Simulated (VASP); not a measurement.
Here is a VASP 6.6.1 calculation.

File INCAR:

```
SYSTEM = NaHg3
PREC     = Accurate       ! precision mode
ENCUT    = 520            ! plane-wave cutoff, eV
EDIFF    = 1E-7           ! SCF threshold, eV
ISMEAR   = -1             ! smearing method
SIGMA    = 0.1            ! smearing width, eV
LREAL    = .FALSE.        ! projectors in reciprocal space
LASPH    = .TRUE.         ! aspherical terms in the spheres
NELM     = 100            ! most SCF steps
ALGO     = Normal         ! electronic algorithm
ISIF     = 2              ! what is computed and relaxed
LWAVE    = .FALSE.        ! write WAVECAR
LCHARG   = .TRUE.         ! write CHGCAR
GGA      = PS             ! functional
LELF     = .TRUE.         ! ELF
LVHAR    = .TRUE.       
NBANDS   = 30             ! bands
```

The input KPOINTS:

```
regular mesh
0
G
  4 4 4
  0 0 0
```

POSCAR

```
NaHg3
1.0
    4.6406290000      0.0000000000      0.0000000000
    0.0000000000      4.6406290000      0.0000000000
    0.0000000000      0.0000000000      4.6406290000
Na Hg
1 3
Direct
    0.0000000000      0.0000000000      0.0000000000
    0.0000000000      0.5000000000      0.5000000000
    0.5000000000      0.0000000000      0.5000000000
    0.5000000000      0.5000000000      0.0000000000
```

Potentials or basis: VASP PAW PBE potentials, release 64 (Na_pv, Hg).

The run is started by

```bash
$ cat potpaw_PBE.64/Na_pv/POTCAR potpaw_PBE.64/Hg/POTCAR > POTCAR
$ mpirun -np 1 vasp_std > vasp.out
```

(1) Predict the pressure.

## Answers

(1) -1.4 GPa.

Caveat: the PAW data sets were made with another functional, which shifts forces and pressure a little.

Timing: the PBEsol single point behind this (4 atoms in its input) took 30 s (wall time) on one MPI rank of AMD EPYC 7R13 (Zen 3). The host was shared with other jobs, which can slow a run.
